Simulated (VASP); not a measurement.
# Cu2P2O7 with r2SCAN: from relaxation to properties, part 3 of 9

Aim: relax Cu2P2O7, then compute properties on the relaxed cell. The start is a cell from a database of measured crystal structures.

VASP 6.6.1; r2SCAN, no spin polarisation; plane waves and PAW (Cu, P, O).

Still holding for the runs below: This run has no spin polarisation, although Cu can carry a moment. Oxides and halides of Cu are often magnetic insulators, and a metal at this level, without U or exact exchange, may be an artefact.

So far. Step 2 (Full relaxation (r2SCAN)): It ends with a largest force of 0.009 eV/Å and a pressure of 0.05 GPa. The volume lies +1.2 % from that of the database's start.

**3. Second relaxation**

A relaxation keeps the plane waves of the cell it began with, so it is repeated from the new cell, on a basis made for it.

Contents of INCAR:

```
SYSTEM = Cu2P2O7
PREC = Accurate
ENCUT = 520
EDIFF = 1E-06
NELM = 100
ISMEAR = 0
SIGMA = 0.05
LREAL = Auto
ALGO = Normal
METAGGA = R2SCAN
LASPH = .TRUE.
NBANDS = 96
LORBIT = 11
LWAVE = .FALSE.
LCHARG = .FALSE.
KPAR = 8
IBRION = 2
NSW = 60
ISIF = 3
EDIFFG = -0.01
```

Contents of POSCAR:

```
Cu2P2O7
1.0
    3.4913944820     -4.0813054081     -0.0141363625
    3.4913944820      4.0813054081     -0.0141363625
   -3.1517220179      0.0000000000      8.5833480399
Cu P O
4 4 14
Direct
    0.6712906141      0.2917283905      0.5063433623
    0.7082716095      0.3287093859      0.9936566377
    0.3287093859      0.7082716095      0.4936566377
    0.2917283905      0.6712906141      0.0063433623
    0.1880462677      0.2037321383      0.2063922874
    0.7962678617      0.8119537323      0.2936077126
    0.8119537323      0.7962678617      0.7936077126
    0.2037321383      0.1880462677      0.7063922874
    0.9562208142      0.0437791858      0.2500000000
    0.0437791858      0.9562208142      0.7500000000
    0.3755296091      0.3759302202      0.3643866318
    0.6240697798      0.6244703909      0.1356133682
    0.6244703909      0.6240697798      0.6356133682
    0.3759302202      0.3755296091      0.8643866318
    0.0644153125      0.3759803735      0.1141831193
    0.6240196265      0.9355846875      0.3858168807
    0.9355846875      0.6240196265      0.8858168807
    0.3759803735      0.0644153125      0.6141831193
    0.3272913489      0.0266013310      0.1190189529
    0.9733986690      0.6727086511      0.3809810471
    0.6727086511      0.9733986690      0.8809810471
    0.0266013310      0.3272913489      0.6190189529
```

Contents of KPOINTS:

```
Automatic mesh
0
Gamma
5 5 3
0 0 0
```

The projector-augmented-wave data sets are Cu, P and O (PBE family, release 64).

Launch:

```console
$ mpirun -np 8 vasp_std
```

The program printed:

```text
[banner, memory and clock lines left out]
running    8 mpi-ranks, on    1 nodes
 distrk:  each k-point on    1 cores,    8 groups
 distr:  one band on    1 cores,    1 groups

 POSCAR found type information on POSCAR CuP O
 POSCAR found :  3 types and      22 ions
 [... a notice as in an earlier step ...]

 [... a notice as in an earlier step ...]

 LDA part: xc-table for (None), standard interpolation
 POSCAR, INCAR and KPOINTS ok, starting setup
 FFT: planning ... GRIDC
 FFT: planning ... GRID_SOFT
 FFT: planning ... GRID
 WAVECAR not read
 entering main loop
       N       E                     dE             d eps       ncg     rms          rms(c)
DAV:   1     0.213138428907E+04    0.21314E+04   -0.66581E+04  4656   0.191E+03
DAV:   2     0.177520898992E+03   -0.19539E+04   -0.17640E+04  5048   0.557E+02
DAV:   3    -0.229549397970E+03   -0.40707E+03   -0.39000E+03  5376   0.260E+02
DAV:   4    -0.267384785673E+03   -0.37835E+02   -0.37027E+02  7224   0.855E+01
DAV:   5    -0.268453109669E+03   -0.10683E+01   -0.10602E+01  7496   0.171E+01    0.521E+01
DAV:   6    -0.205586084359E+03    0.62867E+02   -0.15109E+02  7600   0.111E+02    0.307E+01
DAV:   7    -0.201311090273E+03    0.42750E+01   -0.42950E+01  6304   0.159E+02    0.146E+01
DAV:   8    -0.201452704799E+03   -0.14161E+00   -0.80126E+00  8200   0.238E+01    0.362E+00
DAV:   9    -0.201531574419E+03   -0.78870E-01   -0.10878E+00  7848   0.118E+01    0.173E+00
DAV:  10    -0.201528787738E+03    0.27867E-02   -0.21519E-01  7528   0.741E+00    0.779E-01
DAV:  11    -0.201537530985E+03   -0.87432E-02   -0.34270E-02  7040   0.164E+00    0.358E-01
DAV:  12    -0.201537305105E+03    0.22588E-03   -0.74002E-03  7384   0.683E-01    0.201E-01
DAV:  13    -0.201537477917E+03   -0.17281E-03   -0.59362E-04  6760   0.123E-01    0.594E-02
DAV:  14    -0.201537449597E+03    0.28320E-04   -0.99948E-05  7352   0.816E-02    0.244E-02
DAV:  15    -0.201537441360E+03    0.82371E-05   -0.39553E-05  6088   0.296E-02    0.125E-02
DAV:  16    -0.201537440684E+03    0.67574E-06   -0.67507E-06  5824   0.147E-02
   1 F= -.20153744E+03 E0= -.20152556E+03  d E =-.201537E+03
 curvature:   0.00 expect dE= 0.000E+00 dE for cont linesearch  0.000E+00
 trial: gam= 0.00000 g(F)=  0.298E-04 g(S)=  0.132E-03 ort = 0.000E+00 (trialstep = 0.100E+01)
 search vector abs. value=  0.162E-03
 reached required accuracy - stopping structural energy minimisation
```

Elapsed: 3.8 min, on 8 MPI ranks of Intel Xeon 6975P-C (Granite Rapids), shared host; peak memory 4.6 GiB; 24 min of CPU time.

OUTCAR, selected parts (step 3):

```text
  LATTYP: Found a base centered monoclinic cell.
 ALAT       =     6.9828462007
 B/A-ratio  =     1.1689518259
 C/A-ratio  =     1.3094514549
 COS(beta)  =    -0.3484858219

 Found     24 irreducible k-points:

   ENCUT  =  520.0 eV  38.22 Ry    6.18 a.u.   9.99  9.99 17.00*2*pi/ulx,y,z

   NELECT =     148.0000    total number of electrons

 E-fermi :   3.5460

 k-point     1 :       0.0000    0.0000    0.0000
  band No.  band energies     occupation
    ...
     70       2.5205      2.00000
     71       2.5249      2.00000
     72       2.7501      2.00000
     73       2.7554      2.00000
     74       3.5654      0.58395
     75       3.6257      0.02421
     76       4.1844      0.00000
     77       7.7339      0.00000
     78      10.0276      0.00000
     79      10.4795      0.00000
    ...

 k-point     2 :       0.2000    0.0000   -0.0000
  band No.  band energies     occupation
    ...
     70       2.5209      2.00000
     71       2.6089      2.00000
     72       2.7221      2.00000
     73       2.9969      2.00000
     74       3.5193      1.54960
     75       3.6045      0.09814
     76       4.0038      0.00000
     77       8.2146      0.00000
     78      10.1984      0.00000
     79      10.5792      0.00000
    ...

  Total        0.1561775      0.1697245      0.0655118      0.0000000      0.0000000      0.0382514
  in kB        1.0244492      1.1133112      0.4297260      0.0000000      0.0000000      0.2509107
  external PRESSURE =       0.8558288 kB  Pullay stress =       0.0000000 kB

  energy-cutoff  :      520.00
  volume of cell :      244.25
      direct lattice vectors                 reciprocal lattice vectors
     3.491394482 -4.081305408 -0.014136362     0.143422484 -0.122509822  0.052663343
     3.491394482  4.081305408 -0.014136362     0.143422484  0.122509822  0.052663343
    -3.151722018  0.000000000  8.583348040     0.000472420  0.000000000  0.116678123

 POSITION                                       TOTAL-FORCE (eV/Angst)
 -----------------------------------------------------------------------------------
      1.76643     -1.54911      4.33251        -0.004746      0.001642     -0.000481
      0.48878     -1.54911      8.51424         0.004746      0.001642      0.000481
      2.06464      1.54911      4.22257         0.004746     -0.001642      0.000481
      3.34229      1.54911      0.04083        -0.004746     -0.001642     -0.000481
      0.71736      0.06402      1.76600         0.001490     -0.002131      0.002458
      4.68957      0.06402      2.49740        -0.001490     -0.002131     -0.002458
      3.11371     -0.06402      6.78908        -0.001490      0.002131     -0.002458
     -0.85850     -0.06402      6.05767         0.001490      0.002131      0.002458
      2.70346     -3.72395      2.13170         0.000000      0.006263     -0.000000
      1.12760      3.72395      6.42337        -0.000000     -0.006263      0.000000
      1.47520      0.00164      3.11703        -0.002824      0.001727     -0.003122
      3.93173      0.00164      1.14637         0.002824      0.001727      0.003122
      2.35587     -0.00164      5.43804         0.002824     -0.001727      0.003122
     -0.10066     -0.00164      7.40871        -0.002824     -0.001727     -0.003122
      1.17772      1.27159      0.97385        -0.000406      0.001493      0.001731
      4.22921      1.27159      3.28955         0.000406      0.001493     -0.001731
      2.65335     -1.27159      7.58123         0.000406     -0.001493     -0.001731
     -0.39814     -1.27159      5.26552        -0.000406     -0.001493      0.001731
      0.86046     -1.22721      1.01658        -0.007435      0.001262      0.003697
      4.54646     -1.22721      3.24682         0.007435      0.001262     -0.003697
      2.97060      1.22721      7.53850         0.007435     -0.001262     -0.003697
     -0.71540      1.22721      5.30825        -0.007435     -0.001262      0.003697
 -----------------------------------------------------------------------------------
    total drift:                               -0.000000      0.000000      0.000000

  FREE ENERGIE OF THE ION-ELECTRON SYSTEM (eV)
  ---------------------------------------------------
  free  energy   TOTEN  =      -201.5374406845 eV

  energy  without entropy=     -201.5136763733  energy(sigma->0) =     -201.52555853

 total charge
# of ion       s       p       d       tot
------------------------------------------
    1        0.313   0.359   9.131   9.804
    2        0.313   0.359   9.131   9.804
    3        0.313   0.359   9.131   9.804
    4        0.313   0.359   9.131   9.804
    5        0.896   1.503   0.000   2.399
    6        0.896   1.503   0.000   2.399
    7        0.896   1.503   0.000   2.399
    8        0.896   1.503   0.000   2.399
    9        1.555   3.761   0.000   5.316
   10        1.555   3.761   0.000   5.316
   11        1.574   3.595   0.000   5.169
   12        1.574   3.595   0.000   5.169
   13        1.574   3.595   0.000   5.169
   14        1.574   3.595   0.000   5.169
   15        1.573   3.617   0.000   5.190
   16        1.573   3.617   0.000   5.190
   17        1.573   3.617   0.000   5.190
   18        1.573   3.617   0.000   5.190
   19        1.571   3.624   0.000   5.195
   20        1.571   3.624   0.000   5.195
   21        1.571   3.624   0.000   5.195
   22        1.571   3.624   0.000   5.195
--------------------------------------------------
tot         26.822  58.312  36.524 121.658

[... 5 parts as in an earlier step ...]

[... 7 further parts left out ...]
```

CONTCAR:

```
Cu2P2O7
   1.00000000000000
     3.4913944820000000   -4.0813054081000004   -0.0141363625000000
     3.4913944820000000    4.0813054081000004   -0.0141363625000000
    -3.1517220179000001    0.0000000000000000    8.5833480399000006
  Cu              P               O
     4     4    14
Direct
     0.6712906141000019    0.2917283904999977    0.5063433623000009
     0.7082716095000023    0.3287093858999981    0.9936566376999991
     0.3287093858999981    0.7082716095000023    0.4936566376999991
     0.2917283904999977    0.6712906141000019    0.0063433623000009
     0.1880462677000025    0.2037321382999977    0.2063922873999999
     0.7962678617000023    0.8119537322999975    0.2936077126000001
     0.8119537322999975    0.7962678617000023    0.7936077126000001
     0.2037321382999977    0.1880462677000025    0.7063922873999999
     0.9562208142000017    0.0437791857999983    0.2500000000000000
     0.0437791857999983    0.9562208142000017    0.7500000000000000
     0.3755296090999991    0.3759302201999972    0.3643866318000022
     0.6240697798000028    0.6244703909000009    0.1356133681999978
     0.6244703909000009    0.6240697798000028    0.6356133681999978
     0.3759302201999972    0.3755296090999991    0.8643866318000022
     0.0644153125000031    0.3759803734999991    0.1141831193000016
     0.6240196265000009    0.9355846874999969    0.3858168806999984
     0.9355846874999969    0.6240196265000009    0.8858168806999984
     0.3759803734999991    0.0644153125000031    0.6141831193000016
     0.3272913488999976    0.0266013310000019    0.1190189528999994
     0.9733986689999981    0.6727086511000024    0.3809810471000006
     0.6727086511000024    0.9733986689999981    0.8809810471000006
     0.0266013310000019    0.3272913488999976    0.6190189528999994
```

Little changed from the start: no atom moved by 0.005 Å and no cell edge by 0.1 %.

This step gave:

- free energy (TOTEN): -201.5374 eV
- energy at zero smearing: -201.5256 eV
- pressure: 0.08558 GPa
- SCF cycles over all ionic steps: 16

It ends with a largest force of 0.008 eV/Å and a pressure of 0.09 GPa. The volume moved by under 0.01 %: the run met its threshold at the first step.

[end of part 3 of 9]

[Lines on the potential files, build, host, timing and source positions are cut from VASP's logs without a mark.]

[Logs are printed without paths, hosts, clocks, repeated set-up lines and the standing remarks that a program may print on its own settings, such as how far it seeks lower states.]

[Hosts, paths, dates, database ids (printed as entryN), source tags and the programs' standing remarks are cut or masked in the printed files.]

[A measured line is paired with the nearest computed mode of its activity, which favours agreement.]

[In band tables of VASP the shares of atoms and orbitals are scaled to a sum of 1 inside the atoms' spheres.]
